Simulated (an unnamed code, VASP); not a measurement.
# HgF2: VASP beside the unnamed code, part 2 of 2

Wanted: the spread between two codes on one cell, functional and k mesh. The cell is taken from a series of runs on this material, whose earlier steps may have relaxed, scaled, displaced or heated it; both programs get it as it stands.

VASP 6.6.1 and the unnamed code.

So far: Starting point; the unnamed code: single point, PBEsol; VASP: single point, PBEsol.

### 3. VASP: single point, PBEsol (continued)

Level of this step: PBEsol; plane waves and PAW (F_GW, Hg_sv_GW) (VASP).

Numbers of over 12 decimals in the logs are rounded to 6 here.

Parts of OUTCAR (step 3):

```text
ion  position               nearest neighbor table
   1  0.000  0.000  0.286-   9 2.40   9 2.40   9 2.40
   2  0.333  0.667  0.347-   9 2.40   9 2.40   9 2.40  10 2.40
   3  0.667  0.333  0.408-   9 2.40  10 2.40  10 2.40  10 2.40
   4  0.000  0.000  0.469-  10 2.40  10 2.40  10 2.40  11 2.44
   5  0.333  0.667  0.532-  11 2.40  11 2.40  11 2.40  10 2.43
   6  0.667  0.333  0.593-  11 2.40  11 2.40  11 2.40  12 2.44
   7  0.000  0.000  0.656-  12 2.40  12 2.40  12 2.40  11 2.45
   8  0.333  0.667  0.716-  12 2.39  12 2.39  12 2.39
   9  0.667  0.333  0.317-   2 2.40   2 2.40   3 2.40   2 2.40   1 2.40   1 2.40   1 2.40
  10  0.333  0.667  0.439-   4 2.40   4 2.40   4 2.40   3 2.40   3 2.40   3 2.40   2 2.40   5 2.43

  LATTYP: Found a hexagonal cell.
 ALAT       =     3.9173715678
 C/A-ratio  =     6.6868361263

 Subroutine GETGRP returns: Found  6 space group operations
 (whereof  6 operations were pure point group operations)

The static configuration has the point symmetry C_3v.

 Found      7 irreducible k-points:

   k-points           NKPTS =      7   k-points in BZ     NKDIM =      7   number of bands    NBANDS=     84

   dimension x,y,z NGX =    36 NGY =   36 NGZ =  240
   dimension x,y,z NGXF=    72 NGYF=   72 NGZF=  480

   ENCUT  =  790.0 eV  58.06 Ry    7.62 a.u.   8.98  8.98 60.03*2*pi/ulx,y,z

   NELECT =     136.0000    total number of electrons

 k-points in reciprocal lattice and weights: Automatic mesh
   0.00000000  0.00000000  0.00000000       0.028
   0.16666667 -0.00000000  0.00000000       0.167
   0.33333333  0.00000000  0.00000000       0.167
   0.50000000 -0.00000000  0.00000000       0.083
   0.16666667  0.16666667  0.00000000       0.167
   0.33333333  0.16666667  0.00000000       0.333
   0.33333333  0.33333333  0.00000000       0.056

 dipolmoment           0.000000      0.000000     -0.005290 electrons x Angstroem

 average (electrostatic) potential at core
       1-115.7598       2-116.1745       3-116.0873       4-116.0665       5-116.0921
       6-116.0796       7-116.1418       8-115.8020       9 -93.9378      10 -93.7367
      11 -93.7745      12 -93.9634

 E-fermi :  -3.1514

 k-point     1 :       0.0000    0.0000    0.0000
  band No.  band energies     occupation
    ...
     64      -3.5842      2.00000
     65      -3.5393      2.00000
     66      -3.5393      2.00000
     67      -3.5095      2.00000
     68      -3.5095      2.00000
     69      -2.4792      0.00000
     70      -1.8250      0.00000
     71      -0.7858      0.00000
     72       0.3369      0.00000
     73       3.7175      0.00000
    ...

 k-point     2 :       0.1667   -0.0000    0.0000
  band No.  band energies     occupation
    ...
     64      -3.6882      2.00000
     65      -3.6865      2.00000
     66      -3.6433      2.00000
     67      -3.5965      2.00000
     68      -3.5673      2.00000
     69      -1.5967      0.00000
     70      -1.1611      0.00000
     71      -0.3486      0.00000
     72       0.6083      0.00000
     73       4.0486      0.00000
    ...

 k-point     3 :       0.3333    0.0000    0.0000
  band No.  band energies     occupation
    ...
     64      -3.7934      2.00000
     65      -3.7257      2.00000
     66      -3.6904      2.00000
     67      -3.6360      2.00000
     68      -3.6110      2.00000
     69      -0.0653      0.00000
     70       0.1267      0.00000
     71       0.5977      0.00000
     72       1.1958      0.00000
     73       4.7719      0.00000
    ...

  energy-cutoff  :      790.00
  volume of cell :      348.13
      direct lattice vectors                 reciprocal lattice vectors
     3.917371568  0.000000000  0.000000000     0.255273206  0.147382054  0.000000000
    -1.958685784  3.392543294  0.000000000     0.000000000  0.294764109  0.000000000
     0.000000000  0.000000000 26.194821720     0.000000000  0.000000000  0.038175484

 POSITION                                       TOTAL-FORCE (eV/Angst)
 -----------------------------------------------------------------------------------
      0.00000      0.00000      7.50000         0.000000     -0.000000      0.089780
     -0.00000      2.26170      9.09926         0.000000      0.000000     -0.090048
      1.95869      1.13085     10.69852        -0.000000      0.000000      0.073737
      0.00000      0.00000     12.29778         0.000000     -0.000000      0.046249
     -0.00000      2.26170     13.93053         0.000000     -0.000000     -0.009917
      1.95869      1.13085     15.53753        -0.000000     -0.000000     -0.016682
      0.00000      0.00000     17.18455         0.000000     -0.000000     -0.011140
     -0.00000      2.26170     18.76093         0.000000     -0.000000     -0.038308
      1.95869      1.13085      8.29963        -0.000000      0.000000     -0.113611
     -0.00000      2.26170     11.49815        -0.000000      0.000000      0.107300
      0.00000      0.00000     14.73568         0.000000     -0.000000     -0.015911
      1.95869      1.13085     17.97996         0.000000     -0.000000     -0.021449
 -----------------------------------------------------------------------------------
    total drift:                               -0.000037      0.000021     -0.000524

  FREE ENERGIE OF THE ION-ELECTRON SYSTEM (eV)
  ---------------------------------------------------
  free  energy   TOTEN  =       -34.4689840945 eV

  energy  without entropy=      -34.4689840945  energy(sigma->0) =      -34.46898409

 vacuum level on the upper side and lower side of the slab         4.396         4.468

 total charge
# of ion       s       p       d       f       tot
--------------------------------------------------
    1        1.669   4.048   0.000   0.000   5.717
    2        1.672   4.066   0.000   0.000   5.738
    3        1.671   4.070   0.000   0.000   5.741
    4        1.671   4.066   0.000   0.000   5.737
    5        1.671   4.065   0.000   0.000   5.737
    6        1.671   4.067   0.000   0.000   5.738
    7        1.672   4.063   0.000   0.000   5.735
    8        1.669   4.049   0.000   0.000   5.718
    9        2.255   6.196   9.089   0.019  17.559
   10        2.243   6.209   9.104   0.021  17.578
   11        2.243   6.205   9.102   0.021  17.572
   12        2.256   6.194   9.087   0.019  17.557
--------------------------------------------------
tot         22.364  57.299  36.382   0.080 116.126

[... 3 further parts left out ...]
```

### 4. Differences

Known differences besides the potentials themselves: the cutoff is 420 eV in the unnamed code and 790 eV in VASP; the unnamed code makes its cores anew for this functional, VASP keeps those of its PBE data sets; VASP leaves aspherical gradient terms in its spheres out (LASPH is not set), the unnamed code keeps them. Total energies have different zeros and are not compared.

Both answers:

```csv
quantity,unnamed code,VASP,difference
gap on the k mesh (eV),1.045,1.030,+0.015
```

Forces on 8 of the 12 atoms, those with the largest forces and the largest differences (eV/Å; atoms numbered as in POSCAR):

```csv
atom,"unnamed code x, y, z","VASP x, y, z"
F1,"0.000, 0.000, 0.093","0.000, 0.000, 0.090"
F2,"0.000, 0.000, -0.090","0.000, 0.000, -0.090"
F3,"0.000, 0.000, 0.073","0.000, 0.000, 0.074"
F4,"0.000, 0.000, 0.046","0.000, 0.000, 0.046"
F8,"0.000, 0.000, -0.041","0.000, 0.000, -0.038"
Hg9,"0.000, 0.000, -0.107","0.000, 0.000, -0.114"
Hg10,"0.000, 0.000, 0.105","0.000, 0.000, 0.107"
Hg12,"0.000, 0.000, -0.026","0.000, 0.000, -0.021"
```

The forces differ by 1.6 meV/Å r.m.s., which is 4.3 % of the r.m.s. force of 0.04 eV/Å (both taken over all components). A gap on the mesh is an upper bound, since the band edges may lie between its points; neither run holds spin-orbit coupling, which can move the band edges of a compound of Hg.

### 5. Other set-ups

Further runs change the set-up of one program: the unnamed code's method, potentials or start, or VASP's data sets, cutoff or form of LDA. The table gives the unnamed code less VASP for each quantity, since a change that brings one quantity closer may part another.

```csv
run,r.m.s. force difference (meV/Å),gap on the k mesh (eV)
as above,1.6,0.015
VASP with the data sets F_h and Hg and a cutoff of 1240 eV,12,0.025
```

### 6. What came out

```
r.m.s. force difference (single point, PBEsol) : 1.6 meV/Å
```

In words: The r.m.s. force difference is 1.6 meV/Å (single point, PBEsol), within the 12 meV/Å picked in this series as the mark of a large difference. Single point, PBEsol, VASP with the data sets F_h and Hg and a cutoff of 1240 eV: r.m.s. force difference goes from 1.6 to 12 meV/Å; the difference in gap on the k mesh goes from 0.015 to 0.025 eV. Such differences can come from data sets, numerical settings and the points named under the comparisons, not from the functional's error against experiment.

[Lines on the potential files, build, host, timing and source positions are cut from VASP's logs without a mark.]

[Logs are printed without paths, hosts, clocks, repeated set-up lines and the standing remarks that a program may print on its own settings, such as how far it seeks lower states.]

[Hosts, paths, dates, database ids (printed as entryN), source tags and the programs' standing remarks are cut or masked in the printed files.]
